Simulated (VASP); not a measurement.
# MgB2C2 (Pnnm) in VASP: single point with PBEsol

Aim: the single point of MgB2C2 with PBEsol.

Program: VASP 6.6.1. These are calculated values, not measurements. Logs are shortened: lines on timing, memory, paths and dates and some standing lists are left out, and cuts for length are marked.

## Step 1: The structure

The structure is orthorhombic, space group Pnnm (No. 58). The conventional cell has a = 4.617 Å, b = 7.171 Å, c = 2.766 Å, α = 90.00°, β = 90.00°, γ = 90.00°. Around Mg (site symmetry 2/m) lie 6 C at 2.32 to 2.40 Å and 6 B at 2.45 to 2.46 Å. B (site symmetry m) has 3 C at 1.59 to 1.60 Å as nearest neighbours. Around C (site symmetry m) lie 3 B at 1.59 to 1.60 Å.

The cell comes from a database or a generator and needn't be the stable form of this composition.

## Step 2: Single point, PBEsol

INCAR

```
PREC = Accurate
ENCUT = 520
EDIFF = 1E-6
ISMEAR = -1
SIGMA = 0.01
LREAL = Auto
LASPH = True
NELM = 100
ALGO = Normal
ISIF = 2
LWAVE = False
LCHARG = False
GGA = PS
NBANDS = 48
```

KPOINTS

```
regular mesh
0
Gamma
  3 3 6
```

POSCAR

```
MgB2C2
1.0
    4.6170489600      7.1710112000      0.0000000000
   -4.6170489600      7.1710112000      0.0000000000
    0.0000000000      0.0000000000      2.7658961600
Mg B C
4 8 8
Direct
    0.0000000000      0.5000000000      0.5000000000
    0.5000000000      0.0000000000      0.5000000000
    0.0000000000      0.0000000000      0.0000000000
    0.5000000000      0.5000000000      0.0000000000
    0.3126193640      0.4115732450      0.5000000000
    0.8126193640      0.9115732450      0.5000000000
    0.1873806360      0.0884267550      0.5000000000
    0.6873806360      0.5884267550      0.5000000000
    0.4115732450      0.8126193640      0.0000000000
    0.9115732450      0.3126193640      0.0000000000
    0.0884267550      0.6873806360      0.0000000000
    0.5884267550      0.1873806360      0.0000000000
    0.9899498000      0.2225656943      0.5000000000
    0.4899498000      0.7225656943      0.5000000000
    0.5100502000      0.2774343057      0.5000000000
    0.0100502000      0.7774343057      0.5000000000
    0.2225656943      0.4899498000      0.0000000000
    0.7225656943      0.9899498000      0.0000000000
    0.2774343057      0.0100502000      0.0000000000
    0.7774343057      0.5100502000      0.0000000000
```

Potentials or basis: VASP PAW PBE potentials, release 64 (Mg, B, C).

Run with:

```
cat potpaw_PBE.64/Mg/POTCAR potpaw_PBE.64/B/POTCAR potpaw_PBE.64/C/POTCAR > POTCAR
mpirun -np 1 vasp_std > vasp.out
```

OUTCAR:

```text
PREC = Accurate
   ENCUT = 520
   EDIFF = 1E-6
   ISMEAR = -1
   LREAL = Auto
   LASPH = True
   NELM = 100
   ISIF = 2
   GGA = PS

 ion  position               nearest neighbor table
   1  0.000  0.500  0.500-  17 2.32  20 2.32  17 2.32  20 2.32  13 2.40  16 2.40   5 2.45   8 2.45
                            10 2.46  11 2.46  10 2.46  11 2.46
   2  0.500  0.000  0.500-  18 2.32  19 2.32  18 2.32  19 2.32  14 2.40  15 2.40   6 2.45   7 2.45
                             9 2.46  12 2.46   9 2.46  12 2.46
   3  0.000  0.000  0.000-  13 2.32  16 2.32  13 2.32  16 2.32  18 2.40  19 2.40  10 2.45  11 2.45
                             6 2.46   7 2.46   6 2.46   7 2.46
   4  0.500  0.500  0.000-  14 2.32  15 2.32  14 2.32  15 2.32  17 2.40  20 2.40   9 2.45  12 2.45
                             5 2.46   8 2.46   5 2.46   8 2.46
   5  0.313  0.412  0.500-  17 1.59  17 1.59  15 1.60   1 2.45   4 2.46   4 2.46
   6  0.813  0.912  0.500-  18 1.59  18 1.59  16 1.60   2 2.45   3 2.46   3 2.46
   7  0.187  0.088  0.500-  19 1.59  19 1.59  13 1.60   2 2.45   3 2.46   3 2.46
   8  0.687  0.588  0.500-  20 1.59  20 1.59  14 1.60   1 2.45   4 2.46   4 2.46
   9  0.412  0.813  0.000-  14 1.59  14 1.59  19 1.60   4 2.45   2 2.46   2 2.46
  10  0.912  0.313  0.000-  13 1.59  13 1.59  20 1.60   3 2.45   1 2.46   1 2.46
[... 8 lines left out ...]
  19  0.277  0.010  0.000-   7 1.59   7 1.59   9 1.60   2 2.32   2 2.32   3 2.40
  20  0.777  0.510  0.000-   8 1.59   8 1.59  10 1.60   1 2.32   1 2.32   4 2.40

  LATTYP: Found a base centered orthorhombic cell.
 ALAT       =     9.2340979200
 B/A-ratio  =     1.5531590118
 C/A-ratio  =     0.2995307375

  Lattice vectors:

 A1 = (   4.6170489600,  -7.1710112000,   0.0000000000)
 A2 = (   4.6170489600,   7.1710112000,   0.0000000000)
 A3 = (   0.0000000000,   0.0000000000,   2.7658961600)

Analysis of symmetry for initial positions (statically):
=====================================================================
 Subroutine PRICEL returns following result:

  LATTYP: Found a simple orthorhombic cell.
 ALAT       =     2.7658961600
 B/A-ratio  =     1.6692777649
 C/A-ratio  =     2.5926538037

  Lattice vectors:

 A1 = (   0.0000000000,   0.0000000000,   2.7658961600)
 A2 = (   4.6170489600,   0.0000000000,   0.0000000000)
 A3 = (   0.0000000000,   7.1710112000,   0.0000000000)

   2 primitive cells build up your supercell.

 Routine SETGRP: Setting up the symmetry group for a
 base centered orthorhombic supercell.

 Subroutine GETGRP returns: Found  8 space group operations
 (whereof  4 operations were pure point group operations)
 out of a pool of  8 trial point group operations.

The static configuration has the point symmetry C_2h.
 The point group associated with its full space group is D_2h.

Analysis of symmetry for dynamics (positions and initial velocities):
=====================================================================
 Subroutine PRICEL returns following result:

  LATTYP: Found a simple orthorhombic cell.
 ALAT       =     2.7658961600
 B/A-ratio  =     1.6692777649
 C/A-ratio  =     2.5926538037

  Lattice vectors:

 A1 = (   0.0000000000,   0.0000000000,   2.7658961600)
 A2 = (   4.6170489600,   0.0000000000,   0.0000000000)
 A3 = (   0.0000000000,   7.1710112000,   0.0000000000)

   2 primitive cells build up your supercell.

 Routine SETGRP: Setting up the symmetry group for a
 base centered orthorhombic supercell.

 Subroutine GETGRP returns: Found  8 space group operations
 (whereof  4 operations were pure point group operations)
 out of a pool of  8 trial point group operations.

The dynamic configuration has the point symmetry C_2h.
 The point group associated with its full space group is D_2h.

 Subroutine INISYM returns: Found  8 space group operations
 (whereof  4 operations are pure point group operations),
 and found     2 'primitive' translations

----------------------------------------------------------------------------------------

                                     Primitive cell

  volume of cell :      91.5758

  direct lattice vectors                    reciprocal lattice vectors
     0.000000000  0.000000000  2.765896160     0.000000000  0.000000000  0.361546473
     4.617048960  0.000000000  0.000000000     0.216588563  0.000000000  0.000000000
     0.000000000  7.171011200  0.000000000     0.000000000  0.139450347  0.000000000

  length of vectors
     2.765896160  4.617048960  7.171011200     0.361546473  0.216588563  0.139450347

  position of ions in fractional coordinates (direct lattice)
     0.500000000  0.500000000  0.500000000
     0.000000000  0.000000000  0.000000000
     0.500000000  0.901046119  0.724192609
     0.500000000  0.098953881  0.275807391
     0.000000000  0.598953881  0.224192609
     0.000000000  0.401046119  0.775807391
     0.500000000  0.767384106  0.212515494
     0.500000000  0.232615894  0.787484506
     0.000000000  0.732615894  0.712515494
     0.000000000  0.267384106  0.287484506

  ion indices of the primitive-cell ions
   primitive index   ion index
                 1           1
                 2           3
                 3           5
                 4           8
                 5          10
                 6          11
                 7          13
                 8          16
                 9          17
                10          20

----------------------------------------------------------------------------------------

 KPOINTS: regular mesh

Automatic generation of k-mesh.
 Grid dimensions read from file:
 generate k-points for:    3    3    6

 Generating k-lattice:

  Cartesian coordinates                     Fractional coordinates (reciprocal lattice)
     0.036098094  0.023241724  0.000000000     0.333333333 -0.000000000  0.000000000
    -0.036098094  0.023241724  0.000000000    -0.000000000  0.333333333  0.000000000
     0.000000000  0.000000000  0.060257745     0.000000000  0.000000000  0.166666667

  Length of vectors
     0.042933089  0.042933089  0.060257745

  Shift w.r.t. Gamma in fractional coordinates (k-lattice)
     0.000000000  0.000000000  0.000000000

 Subroutine IBZKPT returns following result:
 ===========================================

 Found     16 irreducible k-points:

 Following reciprocal coordinates:
            Coordinates               Weight
  0.000000  0.000000  0.000000      1.000000
  0.333333 -0.000000  0.000000      4.000000
  0.333333  0.333333  0.000000      2.000000
 -0.333333  0.333333  0.000000      2.000000
  0.000000  0.000000  0.166667      2.000000
  0.333333 -0.000000  0.166667      8.000000
[... 8 lines left out ...]
  0.333333  0.333333  0.500000      2.000000
 -0.333333  0.333333  0.500000      2.000000
   k-points           NKPTS =     16   k-points in BZ     NKDIM =     16   number of bands    NBANDS=     48
   number of dos      NEDOS =    301   number of ions     NIONS =     20
   total plane-waves  NPLWV =  98304
   dimension x,y,z NGX =    64 NGY =   64 NGZ =   24
   dimension x,y,z NGXF=   128 NGYF=  128 NGZF=   48
   ions per type =               4   8   8
   NGX,Y,Z   is equivalent  to a cutoff of  12.48, 12.48, 14.43 a.u.
   NGXF,Y,Z  is equivalent  to a cutoff of  24.95, 24.95, 28.85 a.u.
 SYSTEM =  unknown system
   PREC   = accura    normal or accurate (medium, high low for compatibility)
   ISTART =      0    job   : 0-new  1-cont  2-samecut
   ICHARG =      2    charge: 1-file 2-atom 10-const
   ISPIN  =      1    spin polarized calculation?
   LNONCOLLINEAR =      F non collinear calculations
   LSORBIT =      F    spin-orbit coupling
   LASPH  =      T    aspherical Exc in radial PAW
   ENCUT  =  520.0 eV  38.22 Ry    6.18 a.u.  15.86 15.86  5.14*2*pi/ulx,y,z
   NELM   =    100;   NELMIN=  2; NELMDL= -5     # of ELM steps
   EDIFF  = 0.1E-05   stopping-criterion for ELM
   LREAL  =      T    real-space projection
   EDIFFG = 0.1E-04   stopping-criterion for IOM
   NSW    =      0    number of steps for IOM
   IBRION =     -1    ionic relax: 0-MD 1-quasi-New 2-CG
   NFREE  =      0    steps in history (QN), initial steepest desc. (CG)
   ISIF   =      2    stress and relaxation
   ISYM   =      2    0-nonsym 1-usesym 2-fastsym
   POTIM  = 0.5000    time-step for ionic-motion
   TEBEG  =    0.0;   TEEND  =   0.0 temperature during run
   PSTRESS=    0.0 pullay stress
   NELECT =      64.0000    total number of electrons
   NUPDOWN=      -1.0000    fix difference up-down
   EMIN   =  10.00;   EMAX   =-10.00  energy-range for DOS
   EFERMI =   0.00;   METHOD = LEGACY
   ISMEAR =    -1;   SIGMA  =   0.01  broadening in eV -4-tet -1-fermi 0-gaus
   EFERMI_NEDOS =   21; number of points for ismear=-14 and -15
   IALGO  =     38    algorithm
   IMIX   =      4    mixing-type and parameters
     AMIX     =   0.40;   BMIX     =  1.00
     AMIX_MAG =   1.60;   BMIX_MAG =  1.00
  volume/ion in A,a.u.               =       9.16        61.80
  Fermi-wavevector in a.u.,A,eV,Ry     =   1.153094  2.179031 18.090645  1.329625
  Thomas-Fermi vector in A             =   2.289740
   LORBIT       =      0    0 simple, 1 ext, 2 COOP (PROOUT), +10 PAW based schemes
   GGA     = PS    functional components
   LHFCALC =     F    Hartree Fock is set to
   AEXX    =    0.0000 exact exchange contribution
   IVDW    =     0    specifies the selected vdW correction
   LEPSILON=     F    determine dielectric tensor
   LRPA    =     F    only Hartree local field effects (RPA)
 non-spin polarized calculation
  energy-cutoff  :      520.00
  volume of cell :      183.15
 maximum number of plane-waves:      4956
   NGX = 31   NGY = 31   NGZ = 11

 number of electron      64.0000004 magnetization

 Free energy of the ion-electron system (eV)
  ---------------------------------------------------
  ext. energy  EPLUGINS =         0.00000000
  ---------------------------------------------------
  free energy    TOTEN  =      -143.13437839 eV

  energy without entropy =     -143.13437839  energy(sigma->0) =     -143.13437839

 E-fermi :   5.0372     XC(G=0): -10.8878

 val. band max:        4.7968580660   @ k =   0.0000   0.0000   0.0000
 cond. band min:       5.9250884550   @ k =   0.0000   0.0000   0.3333
 fundamental gap:      1.1282303891
 Fermi energy:         5.0372097635

 k-point     1 :       0.0000    0.0000    0.0000
  band No.  band energies     occupation
      1     -10.2375      2.00000
      2      -9.6095      2.00000
      3      -8.7879      2.00000
      4      -8.7879      2.00000
      5      -8.6353      2.00000
      6      -8.6353      2.00000
[... 36 lines left out ...]
     43      11.7851      0.00000
     44      12.0078      0.00000

 k-point     2 :       0.3333   -0.0000    0.0000
  band No.  band energies     occupation
      1     -10.0582      2.00000
      2      -9.5355      2.00000
      3      -9.5245      2.00000
      4      -9.2444      2.00000
      5      -7.9112      2.00000
      6      -7.6856      2.00000
[... 36 lines left out ...]
     43      11.8336      0.00000
     44      12.2368      0.00000

 k-point     3 :       0.3333    0.3333    0.0000
  band No.  band energies     occupation
      1     -10.1013      2.00000
      2      -9.7909      2.00000
      3      -8.9333      2.00000
      4      -8.9333      2.00000
      5      -8.4615      2.00000
      6      -8.4615      2.00000
[... 600 lines left out ...]
     43      11.8513      0.00000
     44      11.8513      0.00000

 k-point    16 :      -0.3333    0.3333    0.5000
  band No.  band energies     occupation
      1      -6.6022      2.00000
      2      -6.6022      2.00000
      3      -6.5114      2.00000
      4      -6.5114      2.00000
      5      -6.4786      2.00000
      6      -6.4786      2.00000
[... 36 lines left out ...]
     43      12.3754      0.00000
     44      12.3754      0.00000
 [bands above 44 left out]

------------------------ aborting loop because EDIFF is reached ----------------------------------------

  FORCE on cell =-STRESS in cart. coord.  units (eV):
  Direction    XX          YY          ZZ          XY          YZ          ZX
  --------------------------------------------------------------------------------------
  -------------------------------------------------------------------------------------
  Total       -6.4581009     -1.7677380     -0.2795237     -0.0000000      0.0000000      0.0000000
  in kB      -56.4943039    -15.4638539     -2.4452234     -0.0000000      0.0000000      0.0000000
  external PRESSURE =     -24.8011271 kB  Pullay stress =       0.0000000 kB

 VOLUME and BASIS-vectors are now :
 -----------------------------------------------------------------------------
  energy-cutoff  :      520.00
  volume of cell :      183.15
      direct lattice vectors                 reciprocal lattice vectors
     4.617048960  7.171011200  0.000000000     0.108294282  0.069725173  0.000000000
    -4.617048960  7.171011200  0.000000000    -0.108294282  0.069725173  0.000000000
     0.000000000  0.000000000  2.765896160     0.000000000  0.000000000  0.361546473

 POSITION                                       TOTAL-FORCE (eV/Angst)
 -----------------------------------------------------------------------------------
     -2.30852      3.58551      1.38295         0.000000      0.000000      0.000000
      2.30852      3.58551      1.38295         0.000000      0.000000      0.000000
      0.00000      0.00000      0.00000         0.000000      0.000000      0.000000
      0.00000      7.17101      0.00000         0.000000      0.000000      0.000000
     -0.45687      5.19319      1.38295         0.179366      0.251861     -0.000000
     -0.45687     12.36420      1.38295         0.179366      0.251861      0.000000
[... 12 lines left out ...]
      1.23453      2.06155      0.00000         0.239150     -0.289593     -0.000000
      1.23453      9.23257      0.00000         0.239150     -0.289593      0.000000
 -----------------------------------------------------------------------------------
    total drift:                                0.000000     -0.000000     -0.000000

  FREE ENERGIE OF THE ION-ELECTRON SYSTEM (eV)
  ---------------------------------------------------
  free  energy   TOTEN  =      -143.1343783895 eV

  energy  without entropy=     -143.1343783895  energy(sigma->0) =     -143.13437839
```

It took 2.3 min on 1 thread of Intel Xeon Platinum 8488C (Sapphire Rapids), shared host; peak memory 0.34 GiB.

Results:

| Quantity | Value |
| --- | --- |
| Free energy | -143.1344 eV |
| Pressure | -2.5 GPa |
| Largest force | 0.376 eV/Å |
| Band gap on the k mesh | 1.13 eV |

Forces in eV/Å, atoms in the order of the input:
```
Mg   0.000  0.000  0.000
Mg   0.000  0.000  0.000
Mg   0.000  0.000  0.000
Mg   0.000  0.000  0.000
B    0.179  0.252  0.000
B    0.179  0.252  0.000
B   -0.179 -0.252  0.000
B   -0.179 -0.252  0.000
B   -0.179  0.252  0.000
B   -0.179  0.252  0.000
B    0.179 -0.252  0.000
B    0.179 -0.252  0.000
C    0.239  0.290  0.000
C    0.239  0.290  0.000
C   -0.239 -0.290  0.000
C   -0.239 -0.290  0.000
C   -0.239  0.290  0.000
C   -0.239  0.290  0.000
C    0.239 -0.290  0.000
C    0.239 -0.290  0.000
```

Caveat: the PAW data sets were made with another functional, which shifts forces and pressure a little; an odd mesh through Γ misses points on the zone boundary, where band edges often lie.
